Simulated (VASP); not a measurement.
# TbAu (Pm-3m) in VASP: electric field gradients with PBE

Aim: the electric field gradients of TbAu with PBE.

All numbers are computed with VASP 6.6.1; they aren't measurements. Logs are shortened: lines on timing, memory, paths and dates and some standing lists are left out, and cuts for length are marked.

### Step 1. The undisturbed crystal

It takes space group Pm-3m (No. 221, cubic). The conventional cell has a = 3.576 Å, b = 3.576 Å, c = 3.576 Å, α = 90.00°, β = 90.00°, γ = 90.00°. Tb (site symmetry m-3m) has 8 Au at 3.10 Å as nearest neighbours. Around Au (site symmetry m-3m) lie 8 Tb at 3.10 Å.

### Step 2. Electric field gradients, PBE, collinear spin, typed start (volume scaled by 0.9405, PAW files)

Contents of INCAR:

```
ALGO = Normal ; EDIFF = 1E-8
ENCUT = 520 ; GGA = PE
ISIF = 2 ; ISMEAR = -1
ISPIN = 2 ; LASPH = T
LCHARG = F ; LEFG = T
LMAXMIX = 6 ; LORBIT = 11
LREAL = F ; LWAVE = F
MAGMOM = 6 0 ; NBANDS = 26
NELM = 150 ; PREC = Accurate
SIGMA = 0.05
```

Contents of KPOINTS:

```
k-points
0
Gamma
  9 9 9
```

Contents of POSCAR:

```
TbAu
1.0
    3.5036209140      0.0000000000      0.0000000000
    0.0000000000      3.5036209140      0.0000000000
    0.0000000000      0.0000000000      3.5036209140
Tb Au
1 1
Direct
    0.5000000000      0.5000000000      0.5000000000
    0.0000000000      0.0000000000      0.0000000000
```

Potentials or basis: VASP PAW PBE potentials, release 64 (Tb, Au).

The run is started by

```console
> cat potpaw_PBE.64/Tb/POTCAR potpaw_PBE.64/Au/POTCAR > POTCAR
> mpirun -np 1 vasp_std > vasp.out
```

OUTCAR:

```text
EDIFF = 1E-8
   ENCUT = 520
   GGA = PE
   ISIF = 2
   ISMEAR = -1
   ISPIN = 2
   LASPH = T
   LORBIT = 11
   LREAL = F
   NELM = 150
   PREC = Accurate

 ion  position               nearest neighbor table
   1  0.500  0.500  0.500-   2 3.03   2 3.03   2 3.03   2 3.03   2 3.03   2 3.03   2 3.03   2 3.03

   2  0.000  0.000  0.000-   1 3.03   1 3.03   1 3.03   1 3.03   1 3.03   1 3.03   1 3.03   1 3.03

  LATTYP: Found a simple cubic cell.
 ALAT       =     3.5036209140

  Lattice vectors:

 A1 = (   3.5036209140,   0.0000000000,   0.0000000000)
 A2 = (   0.0000000000,   3.5036209140,   0.0000000000)
 A3 = (   0.0000000000,   0.0000000000,   3.5036209140)

Analysis of symmetry for initial positions (statically):
=====================================================================
 Subroutine PRICEL returns:
 Original cell was already a primitive cell.

 Routine SETGRP: Setting up the symmetry group for a
 simple cubic supercell.

 Subroutine GETGRP returns: Found 48 space group operations
 (whereof 48 operations were pure point group operations)
 out of a pool of 48 trial point group operations.

The static configuration has the point symmetry O_h .

Analysis of symmetry for dynamics (positions and initial velocities):
=====================================================================
 Subroutine PRICEL returns:
 Original cell was already a primitive cell.

 Routine SETGRP: Setting up the symmetry group for a
 simple cubic supercell.

 Subroutine GETGRP returns: Found 48 space group operations
 (whereof 48 operations were pure point group operations)
 out of a pool of 48 trial point group operations.

The dynamic configuration has the point symmetry O_h .

Analysis of structural, dynamic, and magnetic symmetry:
=====================================================================
 Subroutine PRICEL returns:
 Original cell was already a primitive cell.

 Routine SETGRP: Setting up the symmetry group for a
 simple cubic supercell.

 Subroutine GETGRP returns: Found 48 space group operations
 (whereof 48 operations were pure point group operations)
[... 159 lines left out ...]

 k-point     1 :       0.0000    0.0000    0.0000
  band No.  band energies     occupation
      1     -39.6228      1.00000
      2     -16.0791      1.00000
      3     -16.0791      1.00000
      4     -16.0791      1.00000
      5      -1.3365      1.00000
      6       0.5317      1.00000
[... 685 lines left out ...]
     25      15.9474      0.00000
     26      17.6896      0.00000

 [... further k-points ...]

 spin component 2

 k-point     1 :       0.0000    0.0000    0.0000
  band No.  band energies     occupation
      1     -37.0543      1.00000
      2     -14.2171      1.00000
      3     -14.2171      1.00000
      4     -14.2171      1.00000
      5      -1.1217      1.00000
      6       0.6059      1.00000
[... 685 lines left out ...]
     25      16.5624      0.00000
     26      18.1928      0.00000

 [... further k-points ...]
[... 5 lines left out ...]
  --------------------------------------------------------------------------------------
  -------------------------------------------------------------------------------------
  Total        2.8629492      2.8629492      2.8629492     -0.0000000     -0.0000000     -0.0000000
  in kB      106.6529544    106.6529544    106.6529544     -0.0000000     -0.0000000     -0.0000000
  external PRESSURE =     106.6529544 kB  Pullay stress =       0.0000000 kB

 VOLUME and BASIS-vectors are now :
 -----------------------------------------------------------------------------
  energy-cutoff  :      520.00
  volume of cell :       43.01
      direct lattice vectors                 reciprocal lattice vectors
     3.503620914  0.000000000  0.000000000     0.285419006  0.000000000  0.000000000
     0.000000000  3.503620914  0.000000000     0.000000000  0.285419006  0.000000000
     0.000000000  0.000000000  3.503620914     0.000000000  0.000000000  0.285419006

 POSITION                                       TOTAL-FORCE (eV/Angst)
 -----------------------------------------------------------------------------------
      1.75181      1.75181      1.75181         0.000000      0.000000      0.000000
      0.00000      0.00000      0.00000         0.000000      0.000000      0.000000
 -----------------------------------------------------------------------------------
    total drift:                                0.000000      0.000000      0.000000

  FREE ENERGIE OF THE ION-ELECTRON SYSTEM (eV)
  ---------------------------------------------------
  free  energy   TOTEN  =       -14.3062920626 eV

  energy  without entropy=      -14.2547653620  energy(sigma->0) =      -14.28052871

 Electric field gradients (V/A^2)
---------------------------------------------------------------------
 ion       V_xx      V_yy      V_zz      V_xy      V_xz      V_yz
---------------------------------------------------------------------
   1      -0.000    -0.000     0.000    -0.000     0.000    -0.000
   2      -0.000    -0.000    -0.000    -0.000     0.000     0.000
---------------------------------------------------------------------

 Electric field gradients after diagonalization (V/A^2)
 (convention: |V_zz| > |V_xx| > |V_yy|)
----------------------------------------------------------------------
 ion       V_xx      V_yy      V_zz     asymmetry (V_yy - V_xx)/ V_zz
----------------------------------------------------------------------
   1      -0.000     0.000    -0.000      -0.733
   2      -0.000    -0.000    -0.000      -0.283
----------------------------------------------------------------------

           NMR quadrupolar parameters

 Cq : quadrupolar parameter    Cq=e*Q*V_zz/h
 eta: asymmetry parameters     (V_yy - V_xx)/ V_zz
 Q  : nuclear electric quadrupole moment in mb (millibarn)
----------------------------------------------------------------------
 ion       Cq(MHz)       eta       Q (mb)
----------------------------------------------------------------------
   1      -0.000      -0.733       1.000
   2      -0.000      -0.283       1.000
----------------------------------------------------------------------

 total charge

# of ion       s       p       d       f       tot
--------------------------------------------------
    1        2.070   5.647   0.489   8.138  16.343
    2        0.791   0.380   8.631   0.000   9.803
--------------------------------------------------
tot          2.861   6.027   9.120   8.138  26.146

 magnetization (x)

# of ion       s       p       d       f       tot
--------------------------------------------------
    1        0.002  -0.048   0.067   5.666   5.687
    2       -0.010   0.007   0.012   0.000   0.009
--------------------------------------------------
tot         -0.008  -0.041   0.079   5.666   5.696
```

stdout:

```text
POSCAR found type information on POSCAR TbAu
 POSCAR found :  2 types and       2 ions
 scaLAPACK will be used
 LDA part: xc-table for (Slater+PW92), standard interpolation
 POSCAR, INCAR and KPOINTS ok, starting setup
 FFT: planning ... GRIDC
 FFT: planning ... GRID_SOFT
 FFT: planning ... GRID
 WAVECAR not read
 entering main loop
ion   1

ion   2
```

It took 2.3 min on 1 thread of AMD EPYC 9R45 (Zen 5), shared host; peak memory 0.2 GiB.

What came out:

```yaml
Free_energy: -14.3063 eV
Pressure: 10.7 GPa
Band_gap_on_the_k_mesh: none (metal or under the smearing width)
Net_moment: 5.91 μB per cell
Site_moments: Tb +5.69; Au +0.01 μB
Valence_electrons_inside_the_program's_atomic_spheres: Tb 16.34; Au 9.80
```

Levels at points of the mesh, in eV from the Fermi level:
Spin up:
```
           k point  band 14  band 15  band 16  band 17  band 18  band 19  band 20  band 21  band 22  band 23
(0.00, 0.00, 0.00)    -4.20    -4.20    -4.20    -3.24     0.91     0.91     5.37     5.37     5.37     6.40
```
Spin down:
| k point | band 8 | band 9 | band 10 | band 11 | band 12 | band 13 | band 14 | band 15 | band 16 | band 17 |
| --- | --- | --- | --- | --- | --- | --- | --- | --- | --- | --- |
| (0.00, 0.00, 0.00) | -4.61 | -4.61 | -4.61 | -0.14 | 0.13 | 0.13 | 0.13 | 0.59 | 0.59 | 0.59 |

Electric field gradients, principal values (V/Å²):
```tsv
atom	Vxx	Vyy	Vzz
1 Tb	0.000	0.000	0.000
2 Au	0.000	0.000	0.000
```

Caveat: the magnetic or orbital state may not be the lowest; without U or exact exchange the f levels are misplaced, which can shift volumes. The run has no spin-orbit coupling, so splittings on Au, Tb are missing.
